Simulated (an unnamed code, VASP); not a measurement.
## MoP in two plane-wave programs

Aim: how closely do two programs agree when they are given the same cell, functional and k mesh? The cell is taken from a series of runs on this material, whose earlier steps may have relaxed, scaled, displaced or heated it; both programs get it as it stands.

Main program and level: unnamed code; plane waves, with VASP 6.6.1 beside it; LDA.

## (1) The structure

The structure is hexagonal, space group P-6m2 (No. 187). Conventional cell: a = 3.195 Å, b = 3.195 Å, c = 3.158 Å, α = 90.00°, β = 90.00°, γ = 120.00°. Nearest to Mo lie 6 P at 2.43 Å. Nearest to P lie 6 Mo at 2.43 Å. Farther neighbours are not listed.

As a file:

```
Mo P
1.0
     3.19458    0.00000    0.00000
    -1.59729    2.76659    0.00000
     0.00000    0.00000    3.15754
Mo P
1 1
Direct
  0.00000 0.00000 0.00000
  0.33333 0.66667 0.50000
```

## (2) VASP: zone-centre phonons, LDA, pair 1

Second derivatives magnify differences that forces hide, and they need a tight electronic threshold.

Lines of VASP's logs that name or quote its potential files are left out.

INCAR

```
SYSTEM = MoP
PREC = Accurate
ENCUT = 500
EDIFF = 1E-08
NELM = 120
ISMEAR = 0
SIGMA = 0.1
LREAL = .FALSE.
ALGO = Normal
GGA = CA
NBANDS = 15
LASPH = .TRUE.
LORBIT = 11
LWAVE = .FALSE.
LCHARG = .FALSE.
ISIF = 2
IBRION = 8
GGA_COMPAT = .FALSE.
KPAR = 2
```

POSCAR

```
MoP
1.0
    3.1945777480      0.0000000000      0.0000000000
   -1.5972888740      2.7665854841      0.0000000000
    0.0000000000      0.0000000000      3.1575379596
Mo P
1 1
Direct
    0.0000000000      0.0000000000      0.0000000000
    0.3333333333      0.6666666667      0.5000000000
```

KPOINTS

```
Automatic mesh
0
Gamma
10 10 8
0 0 0
```

PAW data sets: Mo_sv and P (LDA family, release 64).

Run with:

```
> mpirun -np 2 vasp_std
```

Numbers of over 12 decimals in the logs are rounded to 6 here.

What it wrote:

```text
[banner, memory and clock lines left out]
running    2 mpi-ranks, on    1 nodes
 distrk:  each k-point on    1 cores,    2 groups
 distr:  one band on    1 cores,    1 groups

 POSCAR found type information on POSCAR MoP
 POSCAR found :  2 types and       2 ions
 LDA part: xc-table for (Slater(with rela. corr.)+CA(PZ))
 , standard interpolation
 POSCAR, INCAR and KPOINTS ok, starting setup
 FFT: planning ... GRIDC
 FFT: planning ... GRID_SOFT
 FFT: planning ... GRID
 WAVECAR not read
 entering main loop
       N       E                     dE             d eps       ncg     rms          rms(c)
DAV:   1     0.123450633885E+03    0.12345E+03   -0.96608E+03  2100   0.117E+03
DAV:   2    -0.178858858426E+02   -0.14134E+03   -0.13824E+03  2485   0.337E+02
DAV:   3    -0.207231759060E+02   -0.28373E+01   -0.28239E+01  2541   0.463E+01
DAV:   4    -0.207364455705E+02   -0.13270E-01   -0.13267E-01  2513   0.361E+00
DAV:   5    -0.207365524380E+02   -0.10687E-03   -0.10687E-03  2611   0.313E-01    0.238E+01
DAV:   6    -0.197889522705E+02    0.94760E+00   -0.38842E+00  2289   0.178E+01    0.537E+00
DAV:   7    -0.197462211110E+02    0.42731E-01   -0.17917E-01  2177   0.414E+00    0.434E+00
DAV:   8    -0.197309841618E+02    0.15237E-01   -0.34937E-02  2695   0.137E+00    0.592E-01
DAV:   9    -0.197306989968E+02    0.28517E-03   -0.93880E-04  2247   0.246E-01    0.223E-01
DAV:  10    -0.197306527692E+02    0.46228E-04   -0.22556E-04  2653   0.144E-01    0.330E-02
DAV:  11    -0.197306518555E+02    0.91374E-06   -0.82822E-06  2310   0.285E-02    0.143E-02
DAV:  12    -0.197306518727E+02   -0.17224E-07   -0.35985E-07  2632   0.520E-03    0.148E-03
DAV:  13    -0.197306518691E+02    0.35880E-08   -0.14035E-08  2076   0.107E-03
   1 F= -.19730652E+02 E0= -.19729641E+02  d E =-.202272E-02
 Linear response reoptimize wavefunctions to high precision
DAV:   1    -0.197306518685E+02    0.61573E-09   -0.19984E-09  1985   0.363E-04
DAV:   2    -0.197306518686E+02   -0.55479E-10   -0.11235E-10  1148   0.941E-05
 Linear response DOF=           4
 Linear response progress:
  Degree of freedom:   1/  4
       N       E                     dE             d eps       ncg     rms          rms(c)
RMM:   1    -0.850849755871E+00   -0.85085E+00    0.24704E-01  8260   0.307E+01
RMM:   2    -0.673839574774E+00    0.17701E+00   -0.25943E-01 11231   0.430E+00    0.183E-01
RMM:   3    -0.677843596833E+00   -0.40040E-02   -0.18711E-02 14458   0.100E+00    0.992E-02
RMM:   4    -0.677149830619E+00    0.69377E-03   -0.47846E-04 16933   0.181E-01    0.421E-02
RMM:   5    -0.676960947262E+00    0.18888E-03   -0.56440E-05 17291   0.445E-02    0.767E-03
RMM:   6    -0.677026569532E+00   -0.65622E-04   -0.91308E-06 15884   0.147E-02    0.148E-03
RMM:   7    -0.677040358327E+00   -0.13789E-04   -0.19335E-06 17582   0.469E-03    0.617E-04
RMM:   8    -0.677041487295E+00   -0.11290E-05   -0.80682E-07 16648   0.178E-03    0.107E-04
RMM:   9    -0.677042554187E+00   -0.10669E-05   -0.50734E-07 16956   0.740E-04    0.382E-05
RMM:  10    -0.677043373394E+00   -0.81921E-06   -0.15612E-07 16707   0.339E-04    0.114E-05
RMM:  11    -0.677043405633E+00   -0.32239E-07   -0.37983E-08 18353   0.144E-04    0.645E-06
RMM:  12    -0.677043426510E+00   -0.20877E-07   -0.46513E-08 16747   0.704E-05    0.156E-06
RMM:  13    -0.677043434005E+00   -0.74951E-08   -0.11818E-08 17710   0.354E-05    0.201E-06
 first order change of Fermi-energy  -0.21152E-03
 force on displaced ion       1 direction 1 : -15.307  -0.002   0.000
 Linear response progress:
  Degree of freedom:   2/  4
       N       E                     dE             d eps       ncg     rms          rms(c)
RMM:   1    -0.874591422657E+00   -0.87459E+00    0.20514E-01  3063   0.307E+01
RMM:   2    -0.695398644968E+00    0.17919E+00   -0.24644E-01  4143   0.390E+00    0.160E-01
RMM:   3    -0.700014781455E+00   -0.46161E-02   -0.18265E-02  4999   0.877E-01    0.869E-02
RMM:   4    -0.699371882945E+00    0.64290E-03   -0.39505E-04  5473   0.164E-01    0.309E-02
RMM:   5    -0.699206258120E+00    0.16562E-03   -0.31595E-05  5862   0.362E-02    0.126E-02
RMM:   6    -0.699180217913E+00    0.26040E-04   -0.37893E-06  5724   0.119E-02    0.154E-03
RMM:   7    -0.699193075508E+00   -0.12858E-04   -0.61673E-07  5741   0.384E-03    0.489E-04
RMM:   8    -0.699201165936E+00   -0.80904E-05   -0.31090E-08  5671   0.136E-03    0.193E-04
RMM:   9    -0.699203812369E+00   -0.26464E-05    0.49566E-08  5818   0.540E-04    0.762E-05
RMM:  10    -0.699202482021E+00    0.13303E-05   -0.47089E-08  5758   0.279E-04    0.160E-05
RMM:  11    -0.699202743565E+00   -0.26154E-06   -0.48393E-09  5616   0.105E-04    0.886E-06
RMM:  12    -0.699202734643E+00    0.89224E-08   -0.35140E-08  5931   0.524E-05    0.244E-06
 first order change of Fermi-energy   0.10278E-02
 force on displaced ion       1 direction 3 :   0.000   0.000 -14.695
 Linear response progress:
  Degree of freedom:   3/  4
       N       E                     dE             d eps       ncg     rms          rms(c)
RMM:   1    -0.513755731528E-01   -0.51376E-01   -0.41503E-02 18803   0.148E+00
RMM:   2    -0.426333769126E-01    0.87422E-02   -0.33855E-03 12263   0.374E-01    0.139E-01
RMM:   3    -0.428603807918E-01   -0.22700E-03   -0.17915E-04 12030   0.805E-02    0.755E-02
RMM:   4    -0.431240113340E-01   -0.26363E-03   -0.96259E-05 12511   0.525E-02    0.147E-02
RMM:   5    -0.431098918260E-01    0.14120E-04   -0.35255E-06 12767   0.133E-02    0.354E-03
RMM:   6    -0.431065335138E-01    0.33583E-05    0.17254E-07 13044   0.249E-03    0.218E-03
RMM:   7    -0.431081233294E-01   -0.15898E-05    0.20323E-07 12517   0.105E-03    0.327E-04
RMM:   8    -0.431077726910E-01    0.35064E-06    0.27589E-08 13797   0.252E-04    0.148E-04
RMM:   9    -0.431078415995E-01   -0.68908E-07   -0.25680E-08 12865   0.616E-05    0.163E-05
RMM:  10    -0.431078235102E-01    0.18089E-07    0.81477E-09 12911   0.171E-05    0.293E-06
RMM:  11    -0.431077936512E-01    0.29859E-07   -0.13086E-09 12851   0.657E-06    0.112E-06
RMM:  12    -0.431077918999E-01    0.17514E-08   -0.17761E-09  9664   0.183E-06    0.447E-07
 first order change of Fermi-energy   0.44495E-04
 force on displaced ion       2 direction 1 : -15.319  -0.000   0.000
 Linear response progress:
  Degree of freedom:   4/  4
       N       E                     dE             d eps       ncg     rms          rms(c)
RMM:   1    -0.575858660099E-01   -0.57586E-01   -0.26361E-02  6563   0.171E+00
RMM:   2    -0.487857220323E-01    0.88001E-02   -0.38166E-03  4409   0.395E-01    0.128E-01
RMM:   3    -0.489669980834E-01   -0.18128E-03   -0.55510E-04  4254   0.131E-01    0.567E-02
RMM:   4    -0.492825722327E-01   -0.31557E-03   -0.19689E-04  4605   0.783E-02    0.157E-02
RMM:   5    -0.492871651002E-01   -0.45929E-05   -0.78871E-06  4532   0.244E-02    0.514E-03
RMM:   6    -0.492978648298E-01   -0.10700E-04   -0.43734E-07  4677   0.504E-03    0.343E-03
RMM:   7    -0.492987662310E-01   -0.90140E-06   -0.69462E-08  4514   0.172E-03    0.441E-04
RMM:   8    -0.492999340905E-01   -0.11679E-05   -0.77087E-09  4583   0.366E-04    0.237E-04
RMM:   9    -0.493003275474E-01   -0.39346E-06   -0.96906E-10  4972   0.133E-04    0.780E-05
RMM:  10    -0.493003564082E-01   -0.28861E-07    0.10149E-09  4947   0.295E-05    0.114E-05
RMM:  11    -0.493003456039E-01    0.10804E-07    0.27322E-08  4803   0.115E-05    0.163E-06
RMM:  12    -0.493003540174E-01   -0.84135E-08    0.88692E-09  4461   0.336E-06    0.387E-07
 first order change of Fermi-energy  -0.51472E-03
 force on displaced ion       2 direction 3 :  -0.000  -0.000 -14.693
 Linear response finished
```

OUTCAR, selected parts (step 2):

```text
ion  position               nearest neighbor table
   1  0.000  0.000  0.000-   2 2.43   2 2.43   2 2.43   2 2.43   2 2.43   2 2.43
   2  0.333  0.667  0.500-   1 2.43   1 2.43   1 2.43   1 2.43   1 2.43   1 2.43

  LATTYP: Found a hexagonal cell.
 ALAT       =     3.1945777480
 C/A-ratio  =     0.9884054196

 Subroutine GETGRP returns: Found 12 space group operations
 (whereof 12 operations were pure point group operations)

The static configuration has the point symmetry D_3h.

 Found     70 irreducible k-points:

   k-points           NKPTS =     70   k-points in BZ     NKDIM =     70   number of bands    NBANDS=     15

   dimension x,y,z NGX =    24 NGY =   24 NGZ =   24
   dimension x,y,z NGXF=    48 NGYF=   48 NGZF=   48

   ENCUT  =  500.0 eV  36.75 Ry    6.06 a.u.   5.82  5.82  5.76*2*pi/ulx,y,z

   NELECT =      19.0000    total number of electrons

 k-points in reciprocal lattice and weights: Automatic mesh
   0.00000000  0.00000000  0.00000000       0.001
   0.10000000 -0.00000000  0.00000000       0.007
   0.20000000 -0.00000000  0.00000000       0.007
   0.30000000  0.00000000  0.00000000       0.007
   0.40000000 -0.00000000  0.00000000       0.007
   0.50000000  0.00000000  0.00000000       0.004
   0.10000000  0.10000000  0.00000000       0.007
   0.20000000  0.10000000  0.00000000       0.015
   0.30000000  0.10000000  0.00000000       0.015
[...]
0.40000000  0.20000000  0.50000000       0.007
   0.30000000  0.30000000  0.50000000       0.007

 average (electrostatic) potential at core
       1 -69.5576       2 -77.9550

  Total       -0.0204152     -0.0204152     -0.0041991      0.0000000     -0.0000000      0.0000000
  in kB       -1.1720806     -1.1720806     -0.2410812      0.0000000     -0.0000000      0.0000000
  external PRESSURE =      -0.8617474 kB  Pullay stress =       0.0000000 kB

  energy-cutoff  :      500.00
  volume of cell :       27.91
      direct lattice vectors                 reciprocal lattice vectors
     3.194577748  0.000000000  0.000000000     0.313030416  0.180728195  0.000000000
    -1.597288874  2.766585484  0.000000000     0.000000000  0.361456389  0.000000000
     0.000000000  0.000000000  3.157537960     0.000000000  0.000000000  0.316702448

 POSITION                                       TOTAL-FORCE (eV/Angst)
 -----------------------------------------------------------------------------------
      0.00000      0.00000      0.00000         0.000000     -0.000000      0.000000
     -0.00000      1.84439      1.57877        -0.000000      0.000000      0.000000
 -----------------------------------------------------------------------------------
    total drift:                               -0.000000      0.000000      0.000000

 Eigenvectors and eigenvalues of the dynamical matrix
 ----------------------------------------------------

   1 f  =   12.644010 THz    79.444655 2PiTHz  421.758760 cm-1    52.291398 meV
             X         Y         Z           dx          dy          dz
      0.000000  0.000000  0.000000    -0.493873   -0.000000   -0.000000
     -0.000000  1.844390  1.578769     0.869534   -0.000000    0.000000

   2 f  =   12.644010 THz    79.444655 2PiTHz  421.758760 cm-1    52.291398 meV
             X         Y         Z           dx          dy          dz
      0.000000  0.000000  0.000000     0.000000   -0.493873   -0.000000
     -0.000000  1.844390  1.578769     0.000000    0.869534    0.000000

   3 f  =   12.384229 THz    77.812409 2PiTHz  413.093429 cm-1    51.217035 meV
             X         Y         Z           dx          dy          dz
      0.000000  0.000000  0.000000     0.000000    0.000000   -0.494049
     -0.000000  1.844390  1.578769     0.000000    0.000000    0.869434

   4 f/i=    0.000422 THz     0.002654 2PiTHz    0.014091 cm-1     0.001747 meV
             X         Y         Z           dx          dy          dz
      0.000000  0.000000  0.000000     0.000000   -0.000000    0.869434
     -0.000000  1.844390  1.578769     0.000000    0.000000    0.494049

   5 f/i=    0.002127 THz     0.013367 2PiTHz    0.070964 cm-1     0.008798 meV
             X         Y         Z           dx          dy          dz
      0.000000  0.000000  0.000000     0.000000   -0.869534   -0.000000
     -0.000000  1.844390  1.578769     0.000000   -0.493873    0.000000

   6 f/i=    0.002127 THz     0.013367 2PiTHz    0.070964 cm-1     0.008798 meV
             X         Y         Z           dx          dy          dz
      0.000000  0.000000  0.000000    -0.869534   -0.000000   -0.000000
     -0.000000  1.844390  1.578769    -0.493873   -0.000000    0.000000

 ELASTIC MODULI CONTR FROM IONIC RELAXATION (kBar)
 Direction    XX          YY          ZZ          XY          YZ          ZX
 --------------------------------------------------------------------------------
 XX        -206.4686    206.4686      0.0000      0.0000      0.0000      0.0000
 YY         206.4686   -206.4686      0.0000     -0.0000      0.0000      0.0000
 ZZ           0.0000      0.0000      0.0000      0.0000      0.0000      0.0000
 XY           0.0000     -0.0000      0.0000   -206.4686      0.0000      0.0000
 YZ           0.0000      0.0000      0.0000      0.0000      0.0000      0.0000
 ZX           0.0000      0.0000      0.0000      0.0000      0.0000      0.0000
 --------------------------------------------------------------------------------
```

## (3) the unnamed code: zone-centre phonons, LDA, pair 1

The unnamed code runs on its default PAW (the set named soft_2) files.

The same cell, functional (in two slightly different forms), mesh and smearing now go to the unnamed code.

input.yaml

```yaml
crystal:
  lattice:
    - [3.194577748, 0.0, 0.0]
    - [-1.597288874, 2.7665854841, 0.0]
    - [0.0, 0.0, 3.1575379596]
  atoms:
    - { symbol: Mo, position: [0.0, 0.0, 0.0] }
    - { symbol: P, position: [0.3333333333, 0.6666666667, 0.5] }
kpoints:
  mp_grid: { grid: [10, 10, 8] }
hamiltonian:
  xc: lda
scf:
  occupations: { method: gaussian, width: 0.1 }
output:
  eigenvalues: true
basis:
  ecutwfc: 260.0
phonons:
  method: dfpt
```

Run with:

```
> dft run input.yaml --threads 4 --pin off --max-ram 7168MiB --backend cpu --events-out ev --progress --plain --runs-dir out
```

What it wrote:

```text
Warning: basis.ecutwfc = 260 eV is below the records' recommended 420 eV, and the density's cutoff is lower with it unless basis.ecutrho_ratio is high enough to keep the records' density cutoff: compare with a run at a higher cutoff
zone centre: on kpoints.mp_grid the ground state, and the responses unless they are solved on pairs of k-points, stand on 155 of the mesh's 800 k-points, reduced under 4 symmetry operations, with k and −k counted as one. Each operation leaves every solved displacement unchanged or reverses it
Engine: dft, aarch64-unknown-linux-gnu
Pseudopotentials: kind: paw
Pseudopotential: Mo, paw, valence charge 14, recommended cutoff 420 eV (normal), Mo.paw
Pseudopotential: P, paw, valence charge 5, recommended cutoff 420 eV (normal), P.paw
Functional definition: SPW92
  exchange = slater_x
  correlation = pw_c
Crystal: 2 atoms, lattice volume = 27.907 Å³
Basis set: ecut = 260 eV, 255 PW (Γ), exchange–correlation on 36×36×36 points (8 copies of the dense FFT grid, shifted against one another)
Bands: 14, of which v1, the nominal top of the filled ones, is band 10 counted from 1 (9 counted from 0)
Symmetry: 12 space group operations
k-points: 155 of 800 (irreducible under 4 space group operations, time reversal used)
Non-local potential: Mo, projectors of the file, l = 0: 3, l = 1: 2, l = 2: 2, l = 3: 1
Non-local potential: P, projectors of the file, l = 0: 2, l = 1: 2, l = 2: 2
PAW form: soft (Blöchl's): semilocal exchange-correlation on the pseudo side does not see the compensation charge
PAW frozen core: Mo, regenerated for the run's functional, and the local potential with it (the file was generated under x = pbe(κ = 0.804, μ = 0.219515), c = pbe(β = 0.066725))
PAW frozen core: P, regenerated for the run's functional, and the local potential with it (the file was generated under x = pbe(κ = 0.804, μ = 0.219515), c = pbe(β = 0.066725))
PAW one-centre angular grid: Mo, 590 points (default); XC on 64 Gauss nodes
PAW one-centre angular grid: P, 110 points (default); XC on 64 Gauss nodes
Initial density: superposition of atomic densities (neutral atoms: chi_scale 0, normalization atom), corrected by the library's trained network
Initial wavefunctions: pseudopotential atomic-orbital guess
Functional: x = slater, c = lda
SCF iter   1: F=—  HF=-5569.828413 eV  |F-HF|=—  |Δ(HF+E_count)|=         —  Δρ=1.29e-2  dr2=2.03e-2  ethr=1.77e-3  ⟨swp⟩=5.0  Hψ=12243  notcnv=0
preconditioner: auto → none  [insulator: Δε(μ)=0.104 eV  Ē_g=9.034 eV  σ=0.100 eV  W_gap=0.53  n_scr=8 (ndim 8)  ℏωp=23.3 eV  f_vac=0.000  D(μ)=0.38/eV (n_scr^D=0)  ε∞_Penn≈7.7]
SCF iter   2: F=—  HF=-5569.822847 eV  |F-HF|=—  |Δ(HF+E_count)|=   5.57e-3  Δρ=5.17e-3  dr2=1.92e-3  ethr=1.07e-4  ⟨swp⟩=2.0  Hψ=4858  notcnv=0
SCF iter   3: F=—  HF=-5569.822898 eV  |F-HF|=—  |Δ(HF+E_count)|=   5.15e-5  Δρ=1.11e-3  dr2=9.98e-5  ethr=1.01e-5  ⟨swp⟩=2.9  Hψ=3581  notcnv=0
SCF iter   4: F=—  HF=-5569.822930 eV  |F-HF|=—  |Δ(HF+E_count)|=   3.17e-5  Δρ=7.46e-5  dr2=1.04e-6  ethr=5.25e-7  ⟨swp⟩=2.0  Hψ=3469  notcnv=0
SCF iter   5: F=—  HF=-5569.822931 eV  |F-HF|=—  |Δ(HF+E_count)|=   6.10e-7  Δρ=1.26e-5  dr2=1.77e-8  ethr=5.47e-9  ⟨swp⟩=2.0  Hψ=2938  notcnv=0
SCF iter   6: F=—  HF=-5569.822931 eV  |F-HF|=—  |Δ(HF+E_count)|=  1.16e-10  Δρ=2.44e-6  dr2=7.78e-10  ethr=9.34e-11  ⟨swp⟩=2.8  Hψ=3638  notcnv=0
SCF iter   7: F=-5569.822931 eV  HF=-5569.822931 eV  |F-HF|=5.46e-12  |Δ(HF+E_count)|=  1.11e-10  Δρ=2.58e-7  dr2=9.74e-12  ethr=1.00e-12  ⟨swp⟩=5.2  Hψ=10703  notcnv=0
SCF 1 converged in 7 iterations: F = -5569.822931 eV  dr2 = 9.74e-12
  greatest PAW one-centre occupation: 0.999 electrons in one spin orbital (limit 2), on the Mo atom at site 0 (counted from 0), in its partial waves of l = 0
DFPT response loops at Γ: preconditioner auto → Kerker (q_TF=auto, 2.559 Å⁻¹) (partly filled bands, converged f_vac=0.000); β = 1.00, the filter's whole step (`scf.mixing.beta` (0.50) is not read by the response loops under this deck's `scf.mixing.preconditioner`; to damp them name `kerker` or `kerker_dos`, under which they read `scf.mixing.beta`, and type it under 1.00, their step now; both keys bind the ground state too); Broyden in place of MSR1
SCF converged after 7 iterations
Free energy (F): -5569.822931 eV
Harris-Foulkes:  -5569.822931 eV  (|F-HF|=5.46e-12)
Internal energy: -5569.821010 eV  (E = F + TS)
E sigma→0 (E₀):  -5569.821970 eV
Entropy (-TS):   -0.001921 eV (-0.961 meV/atom)
Fermi energy:    17.586242 eV
--- Per-component energies (eV) ---
  E_band       = -57.174587
  E_kinetic    = 520.401311
  E_local      = -1010.100889  (includes V_loc(G=0)·N_el)
  E_nonlocal   = 181.789078
  E_hartree    = 350.368132
  E_xc         = -247.103485
  E_vxc        = -294.144871  (∫ρ·V_xc dr)
  E_paw        = -3629.551786  (= ΣΔE_a)
  E_vpaw       = -155.855648  (= ΣTr[D̂ρ^β])
  E_aug_tail   = 0.000244  (compensation charges beyond the density's cutoff)
  E_ewald      = -1736.213782
  E_core_change = 0.590168  (= ΣΔE_core)
  E_smearing   = -0.001921  (= −TS)
  E_closure    = 0.000000  (closes the sum)
  Σ components = -5569.822931   (vs F -5569.822931, Δ=0.00e0)
--- Band table (eV; the first three rows and the last of 155) ---
  k-point 0: bands = [... 6 lower, 14.1882, 14.1882, 16.9598, 17.9236, 17.9236, 21.8507, 21.8507, 23.2674]
  k-point 1: bands = [... 6 lower, 14.3106, 14.3106, 16.8615, 17.3161, 17.3161, 22.2645, 22.2645, 23.4551]
  k-point 2: bands = [... 6 lower, 14.6090, 14.6090, 16.3241, 16.3241, 17.2864, 21.9866, 21.9866, 23.9850]
  k-point 154: bands = [... 6 lower, 11.5788, 14.1335, 15.7801, 19.4046, 19.8056, 20.8446, 23.1607, 23.7492]
--- Phonons (Γ-DFPT): 4 representative perturbations + reference, on 155 of 800 k-points (Σ response iterations 12) ---
  k mesh reduced under 4 symmetry operations, with k and −k counted as one. Each operation leaves every solved displacement unchanged or reverses it
  ASR residual: 1.461e-4 → 0.000e0 eV/Å²; symmetrization residual: 2.978e-6 eV/Å²
  ASR residual per site (eV/Å²): 1.23e-4 1.46e-4
  Γ frequencies (cm⁻¹): 0.00 0.00 0.00 404.20 416.80 416.80
  non-analytic LO–TO correction: not included (Born effective charges unavailable; polar crystals: no LO–TO splitting at Γ)
```

Wall time 3.3 s (4 threads of Arm Neoverse V2, shared host); peak memory 0.38 GiB.

Reading the cycles: dr2 is the Hartree energy of the density residual (eV), the measure of convergence; HF is the Harris–Foulkes estimate of the energy, which meets the free energy F at convergence.

[end of part 1 of 2]

[Lines on the potential files, build, host, timing and source positions are cut from VASP's logs without a mark.]

[Logs are printed without paths, hosts, clocks, repeated set-up lines and the standing remarks that a program may print on its own settings, such as how far it seeks lower states.]

[Hosts, paths, dates, database ids (printed as entryN), source tags and the programs' standing remarks are cut or masked in the printed files.]

[VASP runs that did not converge can be left out without a line of their own.]
